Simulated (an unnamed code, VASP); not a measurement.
**CaClF (Rorisite): VASP beside the unnamed code**

Aim: how closely do two programs agree when they are given the same cell, functional and k mesh?

Calculated with the unnamed code; plane waves, with VASP 6.6.1 beside it; single point at LDA.

**1. Starting point**

Symmetry: P4/nmm, No. 129, tetragonal system. The conventional cell has a = 3.894 Å, b = 3.894 Å, c = 6.818 Å, α = 90.00°, β = 90.00°, γ = 90.00°. Nearest to Ca lie 4 F at 2.36 Å and 5 Cl at 2.96 to 3.05 Å. Nearest to Cl lie 5 Ca at 2.96 to 3.05 Å. F has 4 Ca at 2.36 Å nearest. Farther neighbours and most contacts between anions are not listed.

**2. The unnamed code: single point, LDA**

The unnamed code runs on its default PAW (the set named soft_2) files.

A single point gives forces, pressure and levels at one fixed geometry, so differences don't come from the geometry; what else differs is listed under the comparison.

input.yaml

```yaml
crystal:
  lattice:
    - [3.894, 0.0, 0.0]
    - [0.0, 3.894, 0.0]
    - [0.0, 0.0, 6.818]
  atoms:
    - { symbol: Ca, position: [0.0, 0.5, 0.8038] }
    - { symbol: Ca, position: [0.5, 0.0, 0.1962] }
    - { symbol: Cl, position: [0.0, 0.5, 0.3568] }
    - { symbol: Cl, position: [0.5, 0.0, 0.6432] }
    - { symbol: F, position: [0.5, 0.5, 0.0] }
    - { symbol: F, position: [0.0, 0.0, 0.0] }
hamiltonian:
  xc: lda
  pseudopotentials: { kind: paw }
kpoints:
  mp_grid: { grid: [5, 5, 3] }
scf:
  occupations: { method: gaussian, width: 0.01 }
  n_extra_bands: 5
output:
  forces: true
  stress: true
  eigenvalues: true
```

Command:

```sh
$ dft run input.yaml --threads 4 --pin off --max-ram 9216MiB --backend cpu --events-out ev --progress --plain --runs-dir out
```

Numbers of over 12 decimals in the logs are rounded to 6 here.

Output:

```text
scf.n_extra_bands = 5 over 24 filled bands (N_el = 48.0): the run solves 29 bands
Engine: dft, aarch64-unknown-linux-gnu
Pseudopotentials: kind: paw
Pseudopotential: Ca, paw, valence charge 10, recommended cutoff 420 eV (normal), Ca.paw
Pseudopotential: Cl, paw, valence charge 7, recommended cutoff 420 eV (normal), Cl.paw
Pseudopotential: F, paw, valence charge 7, recommended cutoff 420 eV (normal), F.paw
Functional definition: SPW92
  exchange = slater_x
  correlation = pw_c
Crystal: 6 atoms, lattice volume = 103.383 Å³
Basis set: ecut = 420 eV, 2063 PW (Γ)
Bands: 29, of which v1, the nominal top of the filled ones, is band 24 counted from 1 (23 counted from 0)
Symmetry: 16 space group operations
Space group: P4/nmm (ITA 129), of the structure as read, at distance tolerance 4.7e-5 Å
k-points: 12 of 75
Non-local potential: Ca, projectors of the file, l = 0: 3, l = 1: 2, l = 2: 2
Non-local potential: Cl, projectors of the file, l = 0: 2, l = 1: 2, l = 2: 2
Non-local potential: F, projectors of the file, l = 0: 2, l = 1: 2, l = 2: 1
PAW form: soft (Blöchl's): semilocal exchange-correlation on the pseudo side does not see the compensation charge
PAW frozen core: Ca, regenerated for the run's functional, and the local potential with it (the file was generated under x = pbe(κ = 0.804, μ = 0.219515), c = pbe(β = 0.066725))
PAW frozen core: Cl, regenerated for the run's functional, and the local potential with it (the file was generated under x = pbe(κ = 0.804, μ = 0.219515), c = pbe(β = 0.066725))
PAW frozen core: F, regenerated for the run's functional, and the local potential with it (the file was generated under x = pbe(κ = 0.804, μ = 0.219515), c = pbe(β = 0.066725))
PAW one-centre angular grid: Ca, 110 points (default); XC on 64 Gauss nodes
PAW one-centre angular grid: Cl, 110 points (default); XC on 64 Gauss nodes
PAW one-centre angular grid: F, 110 points (default); XC on 64 Gauss nodes
Initial density: superposition of atomic densities (neutral atoms: chi_scale 0, normalization atom), corrected by the library's trained network
Initial wavefunctions: pseudopotential atomic-orbital guess
Functional: x = slater, c = lda
SCF iter   1: F=—  HF=-7234.906033 eV  |F-HF|=—  |Δ(HF+E_count)|=         —  Δρ=1.40e-2  dr2=1.58e-1  ethr=1.77e-3  ⟨swp⟩=9.0  Hψ=1878  notcnv=0
preconditioner: auto → Resta (q_TF=auto, 2.401 Å⁻¹)  ε∞=3.3  [insulator: Δε(μ)=5.253 eV  Ē_g=16.073 eV  σ=0.010 eV  W_gap=1.00  n_scr=20 (ndim 8)  ℏωp=24.2 eV  f_vac=0.000  D(μ)=0.00/eV (n_scr^D=0)  ε∞_Penn≈3.3]
SCF iter   2: F=—  HF=-7234.862916 eV  |F-HF|=—  |Δ(HF+E_count)|=   4.31e-2  Δρ=4.90e-3  dr2=1.40e-2  ethr=3.28e-4  ⟨swp⟩=2.1  Hψ=753  notcnv=0  defer=11
SCF iter   3: F=—  HF=-7234.859534 eV  |F-HF|=—  |Δ(HF+E_count)|=   3.38e-3  Δρ=2.14e-3  dr2=3.35e-3  ethr=2.92e-5  ⟨swp⟩=2.1  Hψ=529  notcnv=0  defer=12
SCF iter   4: F=—  HF=-7234.858711 eV  |F-HF|=—  |Δ(HF+E_count)|=   8.23e-4  Δρ=3.76e-4  dr2=8.19e-5  ethr=6.99e-6  ⟨swp⟩=2.7  Hψ=600  notcnv=0  defer=12
SCF iter   5: F=—  HF=-7234.858710 eV  |F-HF|=—  |Δ(HF+E_count)|=   2.52e-7  Δρ=6.22e-5  dr2=2.25e-6  ethr=1.71e-7  ⟨swp⟩=1.1  Hψ=350  notcnv=0  defer=12
SCF iter   6: F=-7234.858712 eV  HF=-7234.858712 eV  |F-HF|=2.83e-8  |Δ(HF+E_count)|=   1.24e-6  Δρ=1.03e-5  dr2=8.17e-8  ethr=2.08e-10  ⟨swp⟩=7.9  Hψ=1733  notcnv=0
SCF 1 converged in 6 iterations: F = -7234.858712 eV  dr2 = 8.17e-8
  greatest PAW one-centre occupation: 0.996 electrons in one spin orbital (limit 2), on the Ca atom at site 1 (counted from 0), in its partial waves of l = 0
SCF converged after 6 iterations
Free energy (F): -7234.858712 eV
Harris-Foulkes:  -7234.858712 eV  (|F-HF|=2.83e-8)
Internal energy: -7234.858712 eV  (E = F + TS)
E sigma→0 (E₀):  -7234.858712 eV
Fermi energy:    7.150580 eV
--- Per-component energies (eV) ---
  E_band       = -342.410511
  E_kinetic    = 1287.838621
  E_local      = -3232.606618  (includes V_loc(G=0)·N_el)
  E_nonlocal   = 344.825701
  E_hartree    = 1153.725893
  E_xc         = -640.587226
  E_vxc        = -787.920888  (∫ρ·V_xc dr)
  E_paw        = -3257.719402  (= ΣΔE_a)
  E_vpaw       = -261.998635  (= ΣTr[D̂ρ^β])
  E_aug_tail   = 0.004207  (compensation charges beyond the density's cutoff)
  E_ewald      = -2891.513706
  E_core_change = 1.173818  (= ΣΔE_core)
  E_smearing   = -0.000000  (= −TS)
  E_closure    = -0.000000  (closes the sum)
  Σ components = -7234.858712   (vs F -7234.858712, Δ=0.00e0)
--- Forces (eV/Å), atoms counted from 1 ---
  atom   1  Ca     0.00000000     0.00000000     0.32129374
  atom   2  Ca     0.00000000     0.00000000    -0.32129374
  atom   3  Cl     0.00000000     0.00000000    -0.07154475
  atom   4  Cl     0.00000000     0.00000000     0.07154475
  atom   5  F      0.00000000     0.00000000    -0.00000000
  atom   6  F      0.00000000     0.00000000     0.00000000
  max |Σ_I F_I| component: 2.08e-17 eV/Å
--- Stress (GPa, compression-positive) ---
       -5.661422       0.000000       0.000000
        0.000000      -5.661422       0.000000
        0.000000       0.000000      -5.368027
  P = ⅓ Tr σ = -5.5636 GPa (-55.636 kbar)
--- Band table (eV; the first three rows and the last of 12) ---
  k-point 0: bands = [... 20 lower, 3.3487, 4.3868, 4.4570, 4.4570, 9.8441, 10.4358, 10.8046, 11.2832, ... 1 higher]
  k-point 1: bands = [... 20 lower, 3.4206, 3.9661, 4.4340, 4.4340, 10.1613, 11.0192, 11.1292, 11.3009, ... 1 higher]
  k-point 2: bands = [... 20 lower, 3.4291, 4.0308, 4.3221, 4.3938, 10.4831, 10.9861, 11.1703, 11.3441, ... 1 higher]
  k-point 11: bands = [... 20 lower, 3.4302, 3.7452, 3.8231, 4.0203, 11.5349, 11.6066, 11.8913, 12.0251, ... 1 higher]
```

It took 1.4 s on 4 threads of Arm Neoverse N1, shared host; peak memory 0.35 GiB; 4.2 s of CPU time.

The column dr2 measures how far the density is from self-consistency, as an energy; F and HF (Harris–Foulkes) agree once it is small.

The run ends at a pressure of -5.56 GPa, with forces up to 0.32 eV/Å.

**3. VASP: single point, LDA**

The same cell, functional (in two slightly different forms), mesh and smearing now go to VASP, with its own data sets and cutoff.

Lines of VASP's logs that name or quote its potential files are left out.

INCAR

```
SYSTEM = CaClF
PREC = Accurate
ENCUT = 520
EDIFF = 1E-07
NELM = 100
ISMEAR = 0
SIGMA = 0.01
LREAL = .FALSE.
ALGO = Normal
GGA = CA
NBANDS = 30
LORBIT = 11
LWAVE = .FALSE.
LCHARG = .FALSE.
KPAR = 2
```

POSCAR

```
CaClF
1.0
    3.8940000000      0.0000000000      0.0000000000
    0.0000000000      3.8940000000      0.0000000000
    0.0000000000      0.0000000000      6.8180000000
Ca Cl F
2 2 2
Direct
    0.0000000000      0.5000000000      0.8038000000
    0.5000000000      0.0000000000      0.1962000000
    0.0000000000      0.5000000000      0.3568000000
    0.5000000000      0.0000000000      0.6432000000
    0.5000000000      0.5000000000      0.0000000000
    0.0000000000      0.0000000000      0.0000000000
```

KPOINTS

```
Automatic mesh
0
Gamma
5 5 3
0 0 0
```

PAW data sets: Ca_sv, Cl and F (PBE family, release 64).

Command:

```sh
$ mpirun -np 2 vasp_std
```

Output:

```text
[banner, memory and clock lines left out]
running    2 mpi-ranks, on    1 nodes
 distrk:  each k-point on    1 cores,    2 groups
 distr:  one band on    1 cores,    1 groups

 POSCAR found type information on POSCAR CaClF
 POSCAR found :  3 types and       6 ions
|                                                                             |
|               ----> ADVICE to this user running VASP <----                  |
|                                                                             |
|     You enforced a specific xc type in the INCAR file but a different       |
|     [... a line on the potential file left out ...]
|     I HOPE YOU KNOW WHAT YOU ARE DOING!                                     |
|                                                                             |

 LDA part: xc-table for (Slater(with rela. corr.)+CA(PZ))
 , standard interpolation
 POSCAR, INCAR and KPOINTS ok, starting setup
 FFT: planning ... GRIDC
 FFT: planning ... GRID_SOFT
 FFT: planning ... GRID
 WAVECAR not read
 entering main loop
       N       E                     dE             d eps       ncg     rms          rms(c)
DAV:   1     0.463387426019E+03    0.46339E+03   -0.24079E+04   720   0.155E+03
DAV:   2    -0.659665007446E+00   -0.46405E+03   -0.44733E+03   934   0.419E+02
DAV:   3    -0.333590631007E+02   -0.32699E+02   -0.32597E+02   992   0.108E+02
DAV:   4    -0.348585450107E+02   -0.14995E+01   -0.14978E+01  1208   0.181E+01
DAV:   5    -0.348977281285E+02   -0.39183E-01   -0.39176E-01   948   0.246E+00    0.879E+00
DAV:   6    -0.335846999711E+02    0.13130E+01   -0.62542E+00   874   0.135E+01    0.434E+00
DAV:   7    -0.335331148960E+02    0.51585E-01   -0.52617E-01  1138   0.411E+00    0.224E+00
DAV:   8    -0.334974037533E+02    0.35711E-01   -0.79044E-02   868   0.201E+00    0.434E-01
DAV:   9    -0.334941662522E+02    0.32375E-02   -0.21827E-02  1066   0.103E+00    0.145E-01
DAV:  10    -0.334945223664E+02   -0.35611E-03   -0.42142E-03   936   0.347E-01    0.895E-02
DAV:  11    -0.334944982147E+02    0.24152E-04   -0.22220E-04  1058   0.755E-02    0.629E-02
DAV:  12    -0.334944923669E+02    0.58479E-05   -0.30387E-04   960   0.119E-01    0.254E-02
DAV:  13    -0.334944836274E+02    0.87395E-05   -0.52713E-05   970   0.557E-02    0.463E-03
DAV:  14    -0.334944841004E+02   -0.47302E-06   -0.63981E-06   888   0.131E-02    0.226E-03
DAV:  15    -0.334944840922E+02    0.82136E-08   -0.59401E-07   794   0.444E-03
   1 F= -.33494484E+02 E0= -.33494484E+02  d E =-.172413E-63
```

From OUTCAR (step 3):

```text
ion  position               nearest neighbor table
   1  0.000  0.500  0.804-   5 2.36   6 2.36   6 2.36   5 2.36
   2  0.500  0.000  0.196-   5 2.36   6 2.36   5 2.36   6 2.36
   3  0.000  0.500  0.357-
   4  0.500  0.000  0.643-
   5  0.500  0.500  0.000-   1 2.36   2 2.36   2 2.36   1 2.36
   6  0.000  0.000  0.000-   1 2.36   2 2.36   1 2.36   2 2.36

  LATTYP: Found a simple tetragonal cell.
 ALAT       =     3.8940000000
 C/A-ratio  =     1.7508988187

 Subroutine GETGRP returns: Found 16 space group operations
 (whereof  8 operations were pure point group operations)

The static configuration has the point symmetry D_2d.
 The point group associated with its full space group is D_4h.

 Found     12 irreducible k-points:

   k-points           NKPTS =     12   k-points in BZ     NKDIM =     12   number of bands    NBANDS=     30

   dimension x,y,z NGX =    30 NGY =   30 NGZ =   54
   dimension x,y,z NGXF=    60 NGYF=   60 NGZF=  108

   ENCUT  =  520.0 eV  38.22 Ry    6.18 a.u.   7.24  7.24 12.68*2*pi/ulx,y,z

   NELECT =      48.0000    total number of electrons

 k-points in reciprocal lattice and weights: Automatic mesh
   0.00000000  0.00000000  0.00000000       0.013
   0.20000000  0.00000000  0.00000000       0.053
   0.40000000  0.00000000  0.00000000       0.053
   0.20000000  0.20000000  0.00000000       0.053
   0.40000000  0.20000000  0.00000000       0.107
   0.40000000  0.40000000  0.00000000       0.053
   0.00000000  0.00000000  0.33333333       0.027
   0.20000000  0.00000000  0.33333333       0.107
   0.40000000  0.00000000  0.33333333       0.107
   0.20000000  0.20000000  0.33333333       0.107
   0.40000000  0.20000000  0.33333333       0.213
   0.40000000  0.40000000  0.33333333       0.107

 average (electrostatic) potential at core
       1 -45.3310       2 -45.3310       3 -92.0316       4 -92.0316       5 -75.9974
       6 -75.9974

 E-fermi :   1.0973

 k-point     1 :       0.0000    0.0000    0.0000
  band No.  band energies     occupation
    ...
     20      -0.1326      2.00000
     21      -0.1326      2.00000
     22       0.9096      2.00000
     23       0.9798      2.00000
     24       0.9798      2.00000
     25       6.3691      0.00000
     26       6.9695      0.00000
     27       7.3319      0.00000
     28       7.8048      0.00000
     29       8.0053      0.00000
    ...

 k-point     2 :       0.2000    0.0000    0.0000
  band No.  band energies     occupation
    ...
     20      -0.3914      2.00000
     21      -0.0524      2.00000
     22       0.5524      2.00000
     23       0.8440      2.00000
     24       0.9153      2.00000
     25       7.0088      0.00000
     26       7.5097      0.00000
     27       7.7001      0.00000
     28       7.8656      0.00000
     29       8.0515      0.00000
    ...

 k-point     3 :       0.4000    0.0000    0.0000
  band No.  band energies     occupation
    ...
     20      -0.6501      2.00000
     21       0.1841      2.00000
     22       0.5257      2.00000
     23       0.5323      2.00000
     24       0.7844      2.00000
     25       7.4112      0.00000
     26       7.4960      0.00000
     27       7.8000      0.00000
     28       7.9949      0.00000
     29       8.2616      0.00000
    ...

  Total       -3.5235670     -3.5235670     -3.3541288      0.0000000      0.0000000      0.0000000
  in kB      -54.6064851    -54.6064851    -51.9806160      0.0000000      0.0000000      0.0000000
  external PRESSURE =     -53.7311954 kB  Pullay stress =       0.0000000 kB

  energy-cutoff  :      520.00
  volume of cell :      103.38
      direct lattice vectors                 reciprocal lattice vectors
     3.894000000  0.000000000  0.000000000     0.256805342  0.000000000  0.000000000
     0.000000000  3.894000000  0.000000000     0.000000000  0.256805342  0.000000000
     0.000000000  0.000000000  6.818000000     0.000000000  0.000000000  0.146670578

 POSITION                                       TOTAL-FORCE (eV/Angst)
 -----------------------------------------------------------------------------------
      0.00000      1.94700      5.48031         0.000000      0.000000      0.277624
      1.94700      0.00000      1.33769         0.000000     -0.000000     -0.277624
      0.00000      1.94700      2.43266         0.000000     -0.000000     -0.065839
      1.94700      0.00000      4.38534         0.000000      0.000000      0.065839
      1.94700      1.94700      0.00000         0.000000      0.000000      0.000000
      0.00000      0.00000      0.00000         0.000000     -0.000000      0.000000
 -----------------------------------------------------------------------------------
    total drift:                                0.000000      0.000000     -0.000000

  FREE ENERGIE OF THE ION-ELECTRON SYSTEM (eV)
  ---------------------------------------------------
  free  energy   TOTEN  =       -33.4944840922 eV

  energy  without entropy=      -33.4944840922  energy(sigma->0) =      -33.49448409

 total charge
# of ion       s       p       d       tot
------------------------------------------
    1        2.018   5.846   0.208   8.071
    2        2.018   5.846   0.208   8.071
    3        1.576   3.516   0.000   5.092
    4        1.576   3.516   0.000   5.092
    5        1.725   4.354   0.000   6.079
    6        1.725   4.354   0.000   6.079
--------------------------------------------------
tot         10.637  27.432   0.417  38.486

[... 3 further parts left out ...]
```

The run ends at a pressure of -5.37 GPa, with forces up to 0.28 eV/Å.

**4. Differences**

Known differences besides the potentials themselves: the two LDA forms differ slightly; the cutoff is 420 eV in the unnamed code and 520 eV in VASP; the unnamed code makes its cores anew for this functional, VASP keeps those of its PBE data sets; VASP's log shows a relativistic correction to its local exchange, the unnamed code's none. Total energies have different zeros and are not compared.

Both answers:

```
                                        quantity  unnamed  VASP  difference
                                  pressure (GPa)   -5.56  -5.37       -0.19
pressure without the unnamed code's Pulay correction (GPa)   -5.89  -5.37       -0.52
                          gap on the k mesh (eV)   5.387  5.389      -0.002
```

Forces (eV/Å; atoms numbered as in POSCAR):

```
atom       unnamed x, y, z          VASP x, y, z
 Ca1   0.000, 0.000, 0.321   0.000, 0.000, 0.278
 Ca2  0.000, 0.000, -0.321  0.000, 0.000, -0.278
 Cl3  0.000, 0.000, -0.072  0.000, 0.000, -0.066
 Cl4   0.000, 0.000, 0.072   0.000, 0.000, 0.066
  F5   0.000, 0.000, 0.000   0.000, 0.000, 0.000
  F6   0.000, 0.000, 0.000   0.000, 0.000, 0.000
```

The forces differ by 15 meV/Å r.m.s., which is 15.4 % of the r.m.s. force of 0.10 eV/Å (both taken over all components). A gap on the mesh is an upper bound, since the band edges may lie between its points. The unnamed code's pressure holds a Pulay correction of 0.33 GPa; VASP's holds none.

**5. What the set-up changes**

Further runs change the set-up of one program: the unnamed code's method, potentials or start, or VASP's data sets, cutoff or form of LDA. The table gives the unnamed code less VASP for each quantity, since a change that brings one quantity closer may part another.

```
                                        run  r.m.s. force difference (meV/Å)  pressure (GPa)  gap on the k mesh (eV)  pressure without the unnamed code's Pulay correction (GPa)
                                   as above                               15           -0.19                 -0.0022                                             -0.52
                       cores kept as stored                               14           -0.16                 -0.0084                                             -0.44
         unnamed's all-electron LAPW method                               14           -0.18                 -0.0039
  unnamed's larger PAW set (cutoff 1300 eV)                               15           -0.19                 -0.0018
norm-conserving potentials (cutoff 1143 eV)                               20           -0.31                  4.3e-4
```

Wall times of the further runs, in the table's order: the unnamed code 1.3 s, the unnamed code 9.7 s, the unnamed code 11 s and the unnamed code 6.9 s, on 4 threads of Arm Neoverse N1, shared host.

**6. Results**

```json
{"r.m.s. force difference (single point, LDA)": "15 meV/Å"}
```

What this shows: The r.m.s. force difference is 15 meV/Å (single point, LDA), beyond the 12 meV/Å picked in this series as the mark of a large difference. Single point, LDA, cores kept as stored: the difference in gap on the k mesh goes from -0.0022 to -0.0084 eV. Single point, LDA, the unnamed code's all-electron LAPW method: the difference in gap on the k mesh goes from -0.0022 to -0.0039 eV. Single point, LDA, norm-conserving potentials (cutoff 1143 eV): r.m.s. force difference goes from 15 to 20 meV/Å; the difference in pressure goes from -0.19 to -0.31 GPa; the difference in gap on the k mesh goes from -0.0022 to 4.3e-4 eV. How closely two codes agree says nothing of how well the functional describes the real material.

[Lines on the potential files, build, host, timing and source positions are cut from VASP's logs without a mark.]

[Logs are printed without paths, hosts, clocks, repeated set-up lines and the standing remarks that a program may print on its own settings, such as how far it seeks lower states.]

[Hosts, paths, dates, database ids (printed as entryN), source tags and the programs' standing remarks are cut or masked in the printed files.]
